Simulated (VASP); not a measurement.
# Cu3Au (Auricupride): input slips in a relaxation and what they do, part 2 of 2

Some relaxations of Cu3Au (Auricupride) get a fault in the input on purpose. Which of them show, and how? The starting structure is a measured crystal structure from the Crystallography Open Database. The first relaxation on each setting starts from this cell expanded by 3 % in volume.

VASP 6.6.1.

Results so far: reference 12.79 Å³ an atom; low precision and a small cutoff 11.78 Å³ an atom.

### 5. Relaxation with an ionic step far too long

Level of this step: PBEsol; plane waves and PAW (Au, Cu) (VASP).

A slip made on purpose: an ionic step far too long. Against step 2 the input has IBRION = 1 and POTIM = 2 (also changed: NELM and NSW).

File INCAR:

```
SYSTEM = Cu3Au
PREC = Accurate
ENCUT = 450
EDIFF = 1E-06
NELM = 60
ISMEAR = 1
SIGMA = 0.15
LREAL = .FALSE.
ALGO = Normal
GGA = PS
NBANDS = 28
LASPH = .TRUE.
LORBIT = 11
LWAVE = .FALSE.
LCHARG = .FALSE.
KPAR = 8
IBRION = 1
NSW = 30
ISIF = 3
EDIFFG = -0.006
POTIM = 2
```

File POSCAR:

```
Cu3Au
1.0
    3.7770321113      0.0000000000      0.0000000000
    0.0000000000      3.7770321113      0.0000000000
    0.0000000000      0.0000000000      3.7770321113
Au Cu
1 3
Direct
    0.0000000000      0.0000000000      0.0000000000
    0.5000000000      0.5000000000      0.0000000000
    0.5000000000      0.0000000000      0.5000000000
    0.0000000000      0.5000000000      0.5000000000
```

File KPOINTS:

```
Automatic mesh
0
Gamma
10 10 10
0 0 0
```

The projector-augmented-wave data sets are Au and Cu (PBE family, release 64).

The run is started by

```
$ mpirun -np 8 vasp_std
```

Log:

```text
[... set-up lines as in an earlier step ...]
 entering main loop
       N       E                     dE             d eps       ncg     rms          rms(c)
[... 4 cycles as in an earlier step ...]
DAV:   5    -0.202002067996E+02   -0.10202E-01   -0.10201E-01  4492   0.272E+00    0.166E+01
DAV:   6    -0.185573243126E+02    0.16429E+01   -0.29601E+01  3544   0.123E+02    0.844E+00
DAV:   7    -0.170085117988E+02    0.15488E+01   -0.79720E+00  3704   0.922E+01    0.457E+00
DAV:   8    -0.170065597529E+02    0.19520E-02   -0.51131E-01  4272   0.725E+00    0.321E+00
[...]
DAV:  13    -0.169789532540E+02    0.43206E-04   -0.13900E-04  4524   0.125E-01    0.107E-02
DAV:  14    -0.169789534136E+02   -0.15961E-06   -0.17640E-05  3772   0.584E-02    0.962E-03
DAV:  15    -0.169789532526E+02    0.16100E-06   -0.34776E-07  1832   0.134E-02
   1 F= -.16978953E+02 E0= -.16977523E+02  d E =-.169790E+02
[...]
2 F= -.12154875E+02 E0= -.12155289E+02  d E =0.482408E+01
[...]
3 F= -.17037507E+02 E0= -.17036105E+02  d E =-.488263E+01
[...]
4 F= -.17047183E+02 E0= -.17045855E+02  d E =-.967549E-02
[...]
5 F= -.17049530E+02 E0= -.17048301E+02  d E =-.234698E-02
[...]
6 F= -.17049675E+02 E0= -.17048425E+02  d E =-.145337E-03
 BRION: g(F)=  0.869E-62 g(S)=  0.403E-04 retain N=  1 mean eig= 0.15
 eig:   0.146
 reached required accuracy - stopping structural energy minimisation
```

The job ended after 25 s (8 MPI ranks of Intel Xeon 6975P-C (Granite Rapids), shared host; peak memory 1.8 GiB).

OUTCAR, selected parts (step 5):

```text
  Total        0.0166971      0.0166971      0.0166971      0.0000000      0.0000000      0.0000000
  in kB        0.5230617      0.5230617      0.5230617      0.0000000      0.0000000      0.0000000
  external PRESSURE =       0.5230617 kB  Pullay stress =       0.0000000 kB

 POSITION                                       TOTAL-FORCE (eV/Angst)
 -----------------------------------------------------------------------------------
     -0.00000     -0.00000     -0.00000         0.000000     -0.000000      0.000000
      1.85596      1.85596      0.00000         0.000000     -0.000000      0.000000
      1.85596     -0.00000      1.85596         0.000000      0.000000      0.000000
     -0.00000      1.85596      1.85596        -0.000000      0.000000      0.000000
 -----------------------------------------------------------------------------------
    total drift:                                0.000000      0.000000      0.000000

  FREE ENERGIE OF THE ION-ELECTRON SYSTEM (eV)
  ---------------------------------------------------
  free  energy   TOTEN  =       -17.0496752207 eV

  energy  without entropy=      -17.0459246584  energy(sigma->0) =      -17.04842503

[... 2 parts as in an earlier step ...]

[... 2 further parts left out ...]
[key lines of the parts left out:]
E-fermi :   8.4555
```

With an ionic step far too long the cell ends at 12.786 Å³ an atom, -0.01 % from the reference.

### 6. Relaxation with a smearing far too wide

A slip made on purpose: a smearing far too wide. Against step 2 the input has ISMEAR = 0 and SIGMA = 2 (also changed: NELM).

File INCAR:

```
SYSTEM = Cu3Au
PREC = Accurate
ENCUT = 450
EDIFF = 1E-06
NELM = 60
ISMEAR = 0
SIGMA = 2
LREAL = .FALSE.
ALGO = Normal
GGA = PS
NBANDS = 28
LASPH = .TRUE.
LORBIT = 11
LWAVE = .FALSE.
LCHARG = .FALSE.
KPAR = 8
IBRION = 2
NSW = 50
ISIF = 3
EDIFFG = -0.006
```

POSCAR is that of step 5.

KPOINTS is that of step 5.

The run is started by

```
$ mpirun -np 8 vasp_std
```

Log:

```text
[... set-up lines as in an earlier step ...]
 entering main loop
       N       E                     dE             d eps       ncg     rms          rms(c)
DAV:   1     0.337128006874E+03    0.33713E+03   -0.18523E+04  3312   0.226E+03
DAV:   2     0.895307965335E+01   -0.32817E+03   -0.31388E+03  3164   0.401E+02
DAV:   3    -0.219489400052E+02   -0.30902E+02   -0.29137E+02  3572   0.160E+02
DAV:   4    -0.227670926540E+02   -0.81815E+00   -0.81488E+00  4152   0.305E+01
[...]
DAV:  13    -0.185844809373E+02    0.44246E-05   -0.94600E-05  4620   0.100E-01    0.148E-02
DAV:  14    -0.185844797261E+02    0.12112E-05   -0.82618E-06  3536   0.471E-02    0.459E-03
DAV:  15    -0.185844793068E+02    0.41930E-06   -0.78971E-07  1860   0.122E-02
   1 F= -.18584479E+02 E0= -.16663555E+02  d E =-.185845E+02
[...]
2 F= -.18588187E+02 E0= -.16731749E+02  d E =-.370804E-02
[...]
3 F= -.18593543E+02 E0= -.16709108E+02  d E =-.906386E-02
[...]
4 F= -.18593539E+02 E0= -.16710240E+02  d E =-.905996E-02
[...]
reached required accuracy - stopping structural energy minimisation
```

The job ended after 15 s (8 MPI ranks; peak memory 1.8 GiB).

From OUTCAR (step 6):

```text
  Total        0.0056355      0.0056355      0.0056355     -0.0000000     -0.0000000      0.0000000
  in kB        0.1709266      0.1709266      0.1709266     -0.0000000     -0.0000000      0.0000000
  external PRESSURE =       0.1709266 kB  Pullay stress =       0.0000000 kB

 POSITION                                       TOTAL-FORCE (eV/Angst)
 -----------------------------------------------------------------------------------
      0.00000      0.00000      0.00000        -0.000000      0.000000      0.000000
      1.87607      1.87607      0.00000        -0.000000      0.000000      0.000000
      1.87607      0.00000      1.87607        -0.000000      0.000000      0.000000
      0.00000      1.87607      1.87607         0.000000      0.000000      0.000000
 -----------------------------------------------------------------------------------
    total drift:                                0.000000      0.000000      0.000000

  FREE ENERGIE OF THE ION-ELECTRON SYSTEM (eV)
  ---------------------------------------------------
  free  energy   TOTEN  =       -18.5935392705 eV

  energy  without entropy=      -14.8269416130  energy(sigma->0) =      -16.71024044

[... 2 parts as in an earlier step ...]

[... 2 further parts left out ...]
[key lines of the parts left out:]
E-fermi :   8.4423
```

With a smearing far too wide the cell ends at 13.206 Å³ an atom, +3.28 % from the reference.

### 7. All runs side by side

| run | ended | volume (Å³/atom) | change (%) | pressure left (GPa) | core minutes |
| --- | --- | --- | --- | --- | --- |
| reference | converged | 12.787 | - | -0.06 | 2.64 |
| low precision and a small cutoff | converged | 11.784 | -7.85 | 0.07 | 1.15 |
| too few electronic steps | stopped by VASP | - | - | - | 1.17 |
| an ionic step far too long | converged | 12.786 | -0.01 | 0.05 | 3.33 |
| a smearing far too wide | converged | 13.206 | 3.28 | 0.02 | 2.03 |

Core minutes are wall time times ranks, summed over the relaxations behind a row (those for a bulk modulus apart), on shared hosts.

### 8. Summary of results

| Item | Value |
| --- | --- |
| volume of the reference | 12.79 Å³/atom |
| volume against the reference, low precision and a small cutoff | -7.85 % |
| volume against the reference, an ionic step far too long | -0.01 % |
| volume against the reference, a smearing far too wide | +3.28 % |
| run with too few electronic steps | stopped by VASP |

**Reading.** VASP stopped by itself in the run with too few electronic steps. Finished, but with signs in the output that stand out against the reference: low precision and a small cutoff, with the volume changed by -7.8 % (signs: -47.8 GPa at the first ionic step (of the first relaxations, not shown; reference: -7.7 GPa) and an energy that rises by up to 4.2 eV an atom on the way); an ionic step far too long, with the volume changed by less than 0.1 % (signs: an energy that rises by up to 1.2 eV an atom on the way); a smearing far too wide, with the volume changed by +3.3 % (signs: -2.8 GPa at the first ionic step (of the first relaxations, not shown; reference: -7.7 GPa) and a large entropy term in the energy). The reference was restarted once and the runs with a slip weren't, so their cells may not have settled fully. Further runs on this material are not shown.

[Lines on the potential files, build, host, timing and source positions are cut from VASP's logs without a mark.]

[Logs are printed without paths, hosts, clocks, repeated set-up lines and the standing remarks that a program may print on its own settings, such as how far it seeks lower states.]

[Hosts, paths, dates, database ids (printed as entryN), source tags and the programs' standing remarks are cut or masked in the printed files.]
